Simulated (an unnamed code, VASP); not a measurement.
**BaS: VASP beside the unnamed code**

Aim: how closely do two programs agree when they are given the same cell, functional and k mesh? The cell comes out of the VASP series on this material, whose earlier steps may have relaxed, scaled or displaced it; both programs get it as it stands.

Method: plane waves, with VASP 6.6.1 beside it; zone-centre phonons at PBE, in the unnamed code.

## 1. The structure

It takes space group Fm-3m (No. 225, cubic). Conventional cell: a = 6.388 Å, b = 6.388 Å, c = 6.388 Å, α = 90.00°, β = 90.00°, γ = 90.00°. Ba has 6 S at 3.19 Å nearest. Nearest to S lie 6 Ba at 3.19 Å. Farther neighbours and most contacts between anions are not listed.

Structure file:

```cif
data_structure
_symmetry_space_group_name_H-M 'P 1'
_symmetry_Int_Tables_number 1
_cell_length_a 4.5166
_cell_length_b 4.5166
_cell_length_c 4.5166
_cell_angle_alpha 60.000
_cell_angle_beta 60.000
_cell_angle_gamma 60.000
_cell_volume 65.15
loop_
_atom_site_label
_atom_site_type_symbol
_atom_site_fract_x
_atom_site_fract_y
_atom_site_fract_z
_atom_site_occupancy
Ba1 Ba 0.00000 0.00000 0.00000 1
S2 S 0.50000 0.50000 0.50000 1
```

## 2. VASP: zone-centre phonons, PBE

Second derivatives magnify differences that forces hide, and they need a tight electronic threshold.

Lines of VASP's logs that name or quote its potential files are left out.

File INCAR:

```
SYSTEM = BaS
PREC = Accurate
ENCUT = 400
EDIFF = 1E-08
NELM = 100
ISMEAR = 0
SIGMA = 0.02
LREAL = .FALSE.
ALGO = Normal
GGA = PE
NBANDS = 14
LORBIT = 11
LWAVE = .FALSE.
LCHARG = .FALSE.
KPAR = 4
IBRION = 8
LEPSILON = .TRUE.
```

File POSCAR:

```
BaS
1.0
    0.0000000000      3.1937500000      3.1937500000
    3.1937500000      0.0000000000      3.1937500000
    3.1937500000      3.1937500000      0.0000000000
Ba S
1 1
Direct
    0.0000000000      0.0000000000      0.0000000000
    0.5000000000      0.5000000000      0.5000000000
```

File KPOINTS:

```
Automatic mesh
0
Gamma
12 12 12
0 0 0
```

PAW data sets: Ba_sv and S (PBE family, release 64).

The run is started by

```sh
> mpirun -np 4 vasp_std
```

Numbers of over 12 decimals in the logs are rounded to 6 here.

Log:

```text
[banner, memory and clock lines left out]
running    4 mpi-ranks, on    1 nodes
 distrk:  each k-point on    1 cores,    4 groups
 distr:  one band on    1 cores,    1 groups

 POSCAR found type information on POSCAR BaS
 POSCAR found :  2 types and       2 ions
 LDA part: xc-table for (Slater+PW92), standard interpolation
 POSCAR, INCAR and KPOINTS ok, starting setup
 FFT: planning ... GRIDC
 FFT: planning ... GRID_SOFT
 FFT: planning ... GRID
 WAVECAR not read
 entering main loop
       N       E                     dE             d eps       ncg     rms          rms(c)
DAV:   1     0.714756868482E+02    0.71476E+02   -0.58985E+03  2016   0.807E+02
DAV:   2    -0.652754708322E+01   -0.78003E+02   -0.71137E+02  2698   0.160E+02
DAV:   3    -0.105778831577E+02   -0.40503E+01   -0.40214E+01  2686   0.388E+01
DAV:   4    -0.106634050661E+02   -0.85522E-01   -0.85491E-01  2604   0.582E+00
DAV:   5    -0.106653721241E+02   -0.19671E-02   -0.19669E-02  2812   0.740E-01    0.481E+00
DAV:   6    -0.101662593185E+02    0.49911E+00   -0.80072E-01  2442   0.529E+00    0.333E+00
DAV:   7    -0.101691801460E+02   -0.29208E-02   -0.21466E-01  2718   0.255E+00    0.211E+00
DAV:   8    -0.101822649138E+02   -0.13085E-01   -0.25731E-02  2194   0.110E+00    0.212E-01
DAV:   9    -0.101829955608E+02   -0.73065E-03   -0.41633E-03  2604   0.460E-01    0.148E-01
DAV:  10    -0.101838404839E+02   -0.84492E-03   -0.95913E-04  2166   0.199E-01    0.426E-02
DAV:  11    -0.101839427057E+02   -0.10222E-03   -0.13318E-04  2430   0.689E-02    0.168E-02
DAV:  12    -0.101839466338E+02   -0.39281E-05   -0.76328E-06  2430   0.182E-02    0.543E-03
DAV:  13    -0.101839464895E+02    0.14433E-06   -0.42059E-07  2474   0.392E-03    0.181E-03
DAV:  14    -0.101839465363E+02   -0.46825E-07   -0.45110E-08  2514   0.143E-03    0.471E-04
DAV:  15    -0.101839465313E+02    0.49820E-08   -0.96068E-10  1524   0.215E-04
   1 F= -.10183947E+02 E0= -.10183947E+02  d E =-.186558E-20
 Linear response reoptimize wavefunctions to high precision
DAV:   1    -0.101839465279E+02    0.33806E-08   -0.23639E-10  1644   0.105E-04
DAV:   2    -0.101839465279E+02   -0.54570E-11   -0.37408E-11  1272   0.371E-05
 Linear response G [H, r] |phi>, progress :
  Direction:   1
       N       E                     dE             d eps       ncg     rms
RMM:   1    -0.609042002535E+02   -0.60904E+02    0.31716E+02  4594   0.846E+01
RMM:   2    -0.640197619675E+02   -0.31156E+01   -0.12053E+01  3782   0.151E+01
RMM:   3    -0.643389837640E+02   -0.31922E+00   -0.20439E+00  4290   0.438E+00
RMM:   4    -0.643661183364E+02   -0.27135E-01   -0.13581E-01  4499   0.104E+00
RMM:   5    -0.643683899189E+02   -0.22716E-02   -0.72360E-03  4583   0.269E-01
RMM:   6    -0.643686404948E+02   -0.25058E-03   -0.19695E-03  4626   0.743E-02
RMM:   7    -0.643686671915E+02   -0.26697E-04   -0.65892E-04  4686   0.245E-02
RMM:   8    -0.643686708507E+02   -0.36592E-05    0.31077E-04  4595   0.777E-03
RMM:   9    -0.643686714909E+02   -0.64024E-06   -0.14085E-04  4472   0.262E-03
RMM:  10    -0.643686711752E+02    0.31575E-06    0.80650E-05  4316   0.975E-04
RMM:  11    -0.643686712460E+02   -0.70823E-07    0.10555E-05  3969   0.439E-04
RMM:  12    -0.643686710372E+02    0.20878E-06    0.62822E-07  3251   0.259E-04
RMM:  13    -0.643686714169E+02   -0.37971E-06    0.14220E-05  2684   0.206E-04
RMM:  14    -0.643686709558E+02    0.46115E-06    0.70047E-06  2336   0.186E-04
RMM:  15    -0.643686713198E+02   -0.36402E-06    0.31468E-05  2167   0.182E-04
RMM:  16    -0.643686713632E+02   -0.43356E-07    0.90366E-06  2038   0.182E-04
RMM:  17    -0.643686713458E+02    0.17345E-07    0.27846E-05  1949   0.181E-04
 Linear response G [H, r] |phi>, progress :
  Direction:   2
       N       E                     dE             d eps       ncg     rms
RMM:   1    -0.496675704296E+02   -0.49668E+02    0.42721E+02  4540   0.871E+01
RMM:   2    -0.538943790451E+02   -0.42268E+01   -0.89369E+00  3780   0.149E+01
RMM:   3    -0.541381723867E+02   -0.24379E+00   -0.13642E+00  4310   0.414E+00
RMM:   4    -0.541570376581E+02   -0.18865E-01   -0.84243E-02  4533   0.987E-01
RMM:   5    -0.541590727800E+02   -0.20351E-02   -0.54535E-03  4611   0.260E-01
RMM:   6    -0.541592563521E+02   -0.18357E-03   -0.81554E-04  4662   0.745E-02
RMM:   7    -0.541592793679E+02   -0.23016E-04    0.19127E-03  4719   0.240E-02
RMM:   8    -0.541592848455E+02   -0.54776E-05    0.16984E-03  4672   0.794E-03
RMM:   9    -0.541592854377E+02   -0.59223E-06    0.36228E-05  4575   0.247E-03
RMM:  10    -0.541592852682E+02    0.16946E-06    0.16094E-04  4415   0.880E-04
RMM:  11    -0.541592852559E+02    0.12324E-07    0.13489E-05  4045   0.368E-04
RMM:  12    -0.541592853711E+02   -0.11516E-06    0.20712E-05  3274   0.213E-04
RMM:  13    -0.541592853586E+02    0.12499E-07    0.36154E-05  2627   0.170E-04
RMM:  14    -0.541592855169E+02   -0.15833E-06    0.13205E-05  2341   0.160E-04
[...]
RMM:   7    -0.695060854202E+00   -0.70491E-07   -0.35716E-05  4571   0.148E-03
RMM:   8    -0.695060864373E+00   -0.10171E-07   -0.86686E-06  4736   0.491E-04
RMM:   9    -0.695060863361E+00    0.10122E-08   -0.52439E-06  4201   0.159E-04
RMM:  10    -0.695060857564E+00    0.57967E-08   -0.30307E-07  2960   0.688E-05
RMM:  11    -0.695060847621E+00    0.99435E-08   -0.71492E-07  2418   0.556E-05
[...]
RMM:  14    -0.782759734718E+00   -0.12671E-06   -0.30944E-07  5309   0.531E-05    0.303E-06
 change of polarisation eV/A/(eV/A) component  1 :     1.398     0.142     0.059
 dielectric tensor                  component  1 :     4.882     0.395     0.164
 Linear response to external field, progress :
  Direction:   2
       N       E                     dE             d eps       ncg     rms          rms(c)
RMM:   1    -0.757764236639E+00   -0.75776E+00   -0.30944E+00 10240   0.360E+00
RMM:   2    -0.777522410620E+00   -0.19758E-01   -0.75818E-02  9511   0.828E-01    0.161E+00
RMM:   3    -0.717573199155E+00    0.59949E-01   -0.11376E-01  8421   0.144E+00    0.815E-01
RMM:   4    -0.745934300356E+00   -0.28361E-01   -0.64575E-02  8391   0.115E+00    0.284E-01
RMM:   5    -0.778182291260E+00   -0.32248E-01   -0.33828E-03  8293   0.388E-01    0.600E-02
RMM:   6    -0.781017094918E+00   -0.28348E-02   -0.49674E-04  9508   0.912E-02    0.281E-02
RMM:   7    -0.782184235958E+00   -0.11671E-02   -0.11199E-04  9021   0.378E-02    0.785E-03
RMM:   8    -0.782713305502E+00   -0.52907E-03   -0.30678E-05  9345   0.152E-02    0.193E-03
RMM:   9    -0.782721920651E+00   -0.86151E-05   -0.27502E-05 10164   0.413E-03    0.862E-04
RMM:  10    -0.782774031926E+00   -0.52111E-04   -0.15592E-05  9255   0.215E-03    0.147E-04
RMM:  11    -0.782759422689E+00    0.14609E-04   -0.52855E-06 10068   0.656E-04    0.620E-05
RMM:  12    -0.782759657505E+00   -0.23482E-06   -0.34163E-06  9740   0.211E-04    0.282E-05
RMM:  13    -0.782759734494E+00   -0.76989E-07   -0.67487E-07  7287   0.806E-05    0.166E-05
RMM:  14    -0.782759844086E+00   -0.10959E-06   -0.24385E-07  5228   0.522E-05    0.394E-06
 change of polarisation eV/A/(eV/A) component  2 :     0.118     1.398     0.020
 dielectric tensor                  component  2 :     0.329     4.882     0.055
 Linear response to external field, progress :
  Direction:   3
       N       E                     dE             d eps       ncg     rms          rms(c)
RMM:   1    -0.757764188699E+00   -0.75776E+00   -0.30944E+00 10239   0.360E+00
RMM:   2    -0.777522347564E+00   -0.19758E-01   -0.75814E-02  9510   0.828E-01    0.161E+00
RMM:   3    -0.717573366372E+00    0.59949E-01   -0.11375E-01  8421   0.144E+00    0.815E-01
RMM:   4    -0.745934325655E+00   -0.28361E-01   -0.64575E-02  8391   0.115E+00    0.284E-01
RMM:   5    -0.778182282006E+00   -0.32248E-01   -0.33826E-03  8293   0.388E-01    0.600E-02
RMM:   6    -0.781017380869E+00   -0.28351E-02   -0.49645E-04  9514   0.912E-02    0.281E-02
RMM:   7    -0.782184394302E+00   -0.11670E-02   -0.10246E-04  9019   0.378E-02    0.786E-03
RMM:   8    -0.782713455223E+00   -0.52906E-03   -0.46681E-05  9338   0.152E-02    0.193E-03
RMM:   9    -0.782721857564E+00   -0.84023E-05   -0.20784E-05 10154   0.412E-03    0.861E-04
RMM:  10    -0.782773960525E+00   -0.52103E-04   -0.16751E-05  9251   0.216E-03    0.146E-04
RMM:  11    -0.782759428899E+00    0.14532E-04   -0.42936E-06 10058   0.659E-04    0.620E-05
RMM:  12    -0.782759685175E+00   -0.25628E-06   -0.34941E-06  9710   0.212E-04    0.286E-05
RMM:  13    -0.782759748504E+00   -0.63328E-07   -0.60373E-07  7289   0.817E-05    0.168E-05
RMM:  14    -0.782759856081E+00   -0.10758E-06   -0.26004E-07  5275   0.529E-05    0.397E-06
 change of polarisation eV/A/(eV/A) component  3 :     0.030     0.103     1.398
 dielectric tensor                  component  3 :     0.084     0.286     4.882
 Linear response DOF=           2
 Linear response progress:
  Degree of freedom:   1/  2
       N       E                     dE             d eps       ncg     rms          rms(c)
RMM:   1    -0.193115452576E+00   -0.19312E+00    0.18889E-01  8155   0.269E+00
RMM:   2    -0.200316853695E+00   -0.72014E-02   -0.24838E-02  8381   0.642E-01    0.858E-02
RMM:   3    -0.201133616383E+00   -0.81676E-03   -0.15233E-03  9569   0.174E-01    0.610E-02
RMM:   4    -0.201608525887E+00   -0.47491E-03   -0.15683E-04  8822   0.753E-02    0.154E-02
RMM:   5    -0.201752749426E+00   -0.14422E-03   -0.10593E-05  9673   0.173E-02    0.740E-03
RMM:   6    -0.201875979682E+00   -0.12323E-03   -0.14493E-06  8831   0.887E-03    0.124E-03
RMM:   7    -0.201867987762E+00    0.79919E-05   -0.19299E-07  9926   0.179E-03    0.532E-04
RMM:   8    -0.201873755085E+00   -0.57673E-05    0.18202E-07  9442   0.851E-04    0.122E-04
RMM:   9    -0.201873790712E+00   -0.35627E-07    0.18979E-08  9985   0.275E-04    0.595E-05
RMM:  10    -0.201874019867E+00   -0.22916E-06    0.60189E-08 10140   0.942E-05    0.203E-05
RMM:  11    -0.201874116259E+00   -0.96392E-07    0.16119E-08 10345   0.336E-05    0.665E-06
RMM:  12    -0.201874145507E+00   -0.29248E-07    0.61692E-09 10207   0.138E-05    0.961E-07
RMM:  13    -0.201874160581E+00   -0.15074E-07    0.35565E-09  9453   0.641E-06    0.352E-07
RMM:  14    -0.201874161343E+00   -0.76135E-09    0.17254E-09  7349   0.401E-06    0.127E-07
 first order change of Fermi-energy  -0.73213E-04
 force on displaced ion       1 direction 1 :  -2.116   0.000   0.000
 Born effective charge ion    1 direction 1 :   2.617   0.000   0.000
 Linear response progress:
  Degree of freedom:   2/  2
       N       E                     dE             d eps       ncg     rms          rms(c)
RMM:   1    -0.112651412437E+00   -0.11265E+00    0.14296E-03 10270   0.167E+00
RMM:   2    -0.110676454565E+00    0.19750E-02   -0.32237E-03  7630   0.282E-01    0.850E-02
RMM:   3    -0.111252167535E+00   -0.57571E-03   -0.39834E-04  7467   0.821E-02    0.403E-02
RMM:   4    -0.111883018060E+00   -0.63085E-03   -0.20391E-04  7652   0.572E-02    0.180E-02
RMM:   5    -0.111937440010E+00   -0.54422E-04   -0.22823E-05  8359   0.251E-02    0.816E-03
RMM:   6    -0.111942093246E+00   -0.46532E-05   -0.24252E-06  9539   0.449E-03    0.677E-03
RMM:   7    -0.111951174168E+00   -0.90809E-05    0.31269E-06  8578   0.287E-03    0.352E-03
RMM:   8    -0.111954471474E+00   -0.32973E-05    0.10970E-05  8727   0.148E-03    0.142E-03
RMM:   9    -0.111957057376E+00   -0.25859E-05    0.40337E-06  9006   0.564E-04    0.493E-04
RMM:  10    -0.111957138059E+00   -0.80683E-07    0.70666E-06  9681   0.234E-04    0.194E-04
RMM:  11    -0.111957147488E+00   -0.94290E-08    0.99524E-08  9960   0.593E-05    0.110E-04
 first order change of Fermi-energy   0.80430E-04
 force on displaced ion       2 direction 1 :  -2.119   0.000   0.000
 Born effective charge ion    2 direction 1 :  -2.618   0.000   0.000
 Born effective charges drift removed
 Linear response finished
```

Parts of OUTCAR (step 2):

```text
ion  position               nearest neighbor table
   1  0.000  0.000  0.000-   2 3.19   2 3.19   2 3.19   2 3.19   2 3.19   2 3.19
   2  0.500  0.500  0.500-   1 3.19   1 3.19   1 3.19   1 3.19   1 3.19   1 3.19

  LATTYP: Found a face centered cubic cell.
 ALAT       =     6.3875000000

 Subroutine GETGRP returns: Found 48 space group operations
 (whereof 48 operations were pure point group operations)

The static configuration has the point symmetry O_h .

 Found     72 irreducible k-points:

   k-points           NKPTS =     72   k-points in BZ     NKDIM =     72   number of bands    NBANDS=     14

   dimension x,y,z NGX =    30 NGY =   30 NGZ =   30
   dimension x,y,z NGXF=    60 NGYF=   60 NGZF=   60

   ENCUT  =  400.0 eV  29.40 Ry    5.42 a.u.   7.37  7.37  7.37*2*pi/ulx,y,z

   NELECT =      16.0000    total number of electrons

 k-points in reciprocal lattice and weights: Automatic mesh
   0.00000000  0.00000000  0.00000000       0.001
   0.08333333  0.00000000  0.00000000       0.005
   0.16666667  0.00000000  0.00000000       0.005
   0.25000000  0.00000000  0.00000000       0.005
   0.33333333  0.00000000  0.00000000       0.005
   0.41666667  0.00000000  0.00000000       0.005
   0.50000000  0.00000000  0.00000000       0.002
   0.08333333  0.08333333  0.00000000       0.003
   0.16666667  0.08333333  0.00000000       0.014
[...]
-0.33333333  0.50000000  0.16666667       0.007
  -0.25000000  0.50000000  0.25000000       0.003

 average (electrostatic) potential at core
       1 -36.7256       2 -87.6787

  Total        0.5818567      0.5818567      0.5818567     -0.0000000      0.0000000      0.0000000
  in kB       14.3084911     14.3084911     14.3084911     -0.0000000      0.0000000      0.0000000
  external PRESSURE =      14.3084911 kB  Pullay stress =       0.0000000 kB

  energy-cutoff  :      400.00
  volume of cell :       65.15
      direct lattice vectors                 reciprocal lattice vectors
     0.000000000  3.193750000  3.193750000    -0.156555773  0.156555773  0.156555773
     3.193750000  0.000000000  3.193750000     0.156555773 -0.156555773  0.156555773
     3.193750000  3.193750000  0.000000000     0.156555773  0.156555773 -0.156555773

 POSITION                                       TOTAL-FORCE (eV/Angst)
 -----------------------------------------------------------------------------------
      0.00000      0.00000      0.00000        -0.000000     -0.000000     -0.000000
      3.19375      3.19375      3.19375         0.000000      0.000000      0.000000
 -----------------------------------------------------------------------------------
    total drift:                               -0.000000      0.000000      0.000000

 MACROSCOPIC STATIC DIELECTRIC TENSOR (including local field effects in DFT)
 ------------------------------------------------------
           4.881893     0.000000     0.000000
          -0.000000     4.881893     0.000000
          -0.000000    -0.000000     4.881893
 ------------------------------------------------------

 PIEZOELECTRIC TENSOR (including local field effects)  for field in x, y, z        (C/m^2)
          XX          YY          ZZ          XY          YZ          ZX
  --------------------------------------------------------------------------------
  x     0.00000     0.00000     0.00000     0.00000     0.00000     0.00000
  y     0.00000     0.00000     0.00000     0.00000     0.00000     0.00000
  z     0.00000     0.00000     0.00000     0.00000     0.00000     0.00000

 BORN EFFECTIVE CHARGES (including local field effects) (in |e|, cummulative output)
 ---------------------------------------------------------------------------------
 ion    1
    1     2.61756     0.00000    -0.00000
    2    -0.00000     2.61756    -0.00000
    3     0.00000    -0.00000     2.61756
 ion    2
    1    -2.61756    -0.00000     0.00000
    2     0.00000    -2.61756     0.00000
    3    -0.00000     0.00000    -2.61756

 Eigenvectors and eigenvalues of the dynamical matrix
 ----------------------------------------------------

   1 f  =    4.462489 THz    28.038643 2PiTHz  148.852597 cm-1    18.455362 meV
             X         Y         Z           dx          dy          dz
      0.000000  0.000000  0.000000     0.000000    0.434868    0.000000
      3.193750  3.193750  3.193750     0.000000   -0.900494    0.000000

   2 f  =    4.462489 THz    28.038643 2PiTHz  148.852597 cm-1    18.455362 meV
             X         Y         Z           dx          dy          dz
      0.000000  0.000000  0.000000    -0.434868    0.000000    0.000000
      3.193750  3.193750  3.193750     0.900494    0.000000    0.000000

   3 f  =    4.462489 THz    28.038643 2PiTHz  148.852597 cm-1    18.455362 meV
             X         Y         Z           dx          dy          dz
      0.000000  0.000000  0.000000     0.000000    0.000000   -0.434868
      3.193750  3.193750  3.193750     0.000000    0.000000    0.900494

   4 f/i=    0.001076 THz     0.006761 2PiTHz    0.035891 cm-1     0.004450 meV
             X         Y         Z           dx          dy          dz
      0.000000  0.000000  0.000000     0.900494    0.000000    0.000000
      3.193750  3.193750  3.193750     0.434868    0.000000    0.000000

   5 f/i=    0.001076 THz     0.006761 2PiTHz    0.035891 cm-1     0.004450 meV
             X         Y         Z           dx          dy          dz
      0.000000  0.000000  0.000000     0.000000   -0.900494    0.000000
      3.193750  3.193750  3.193750     0.000000   -0.434868    0.000000

   6 f/i=    0.001076 THz     0.006761 2PiTHz    0.035891 cm-1     0.004450 meV
             X         Y         Z           dx          dy          dz
      0.000000  0.000000  0.000000     0.000000    0.000000    0.900494
      3.193750  3.193750  3.193750     0.000000    0.000000    0.434868

 MACROSCOPIC STATIC DIELECTRIC TENSOR IONIC CONTRIBUTION
 ------------------------------------------------------
           8.987378    -0.000000     0.000000
          -0.000000     8.987378     0.000000
           0.000000     0.000000     8.987378
 ------------------------------------------------------

 ELASTIC MODULI CONTR FROM IONIC RELAXATION (kBar)
 Direction    XX          YY          ZZ          XY          YZ          ZX
 --------------------------------------------------------------------------------
 XX           0.0000      0.0000      0.0000      0.0000      0.0000      0.0000
 YY           0.0000      0.0000      0.0000      0.0000      0.0000      0.0000
 ZZ           0.0000      0.0000      0.0000      0.0000      0.0000      0.0000
 XY           0.0000      0.0000      0.0000      0.0000      0.0000      0.0000
 YZ           0.0000      0.0000      0.0000      0.0000      0.0000      0.0000
 ZX           0.0000      0.0000      0.0000      0.0000      0.0000      0.0000
 --------------------------------------------------------------------------------

 PIEZOELECTRIC TENSOR IONIC CONTR  for field in x, y, z        (C/m^2)
          XX          YY          ZZ          XY          YZ          ZX
  --------------------------------------------------------------------------------
  x     0.00000     0.00000     0.00000     0.00000     0.00000     0.00000
  y     0.00000     0.00000     0.00000     0.00000     0.00000     0.00000
  z     0.00000     0.00000     0.00000     0.00000     0.00000     0.00000
```

Harder data sets than Ba_sv exist (the GW ones), and pressures, volumes and forces can shift noticeably with them.

(Part 1 of 2 ends here.)

[Lines on the potential files, build, host, timing and source positions are cut from VASP's logs without a mark.]

[Logs are printed without paths, hosts, clocks, repeated set-up lines and the standing remarks that a program may print on its own settings, such as how far it seeks lower states.]

[Hosts, paths, dates, database ids (printed as entryN), source tags and the programs' standing remarks are cut or masked in the printed files.]
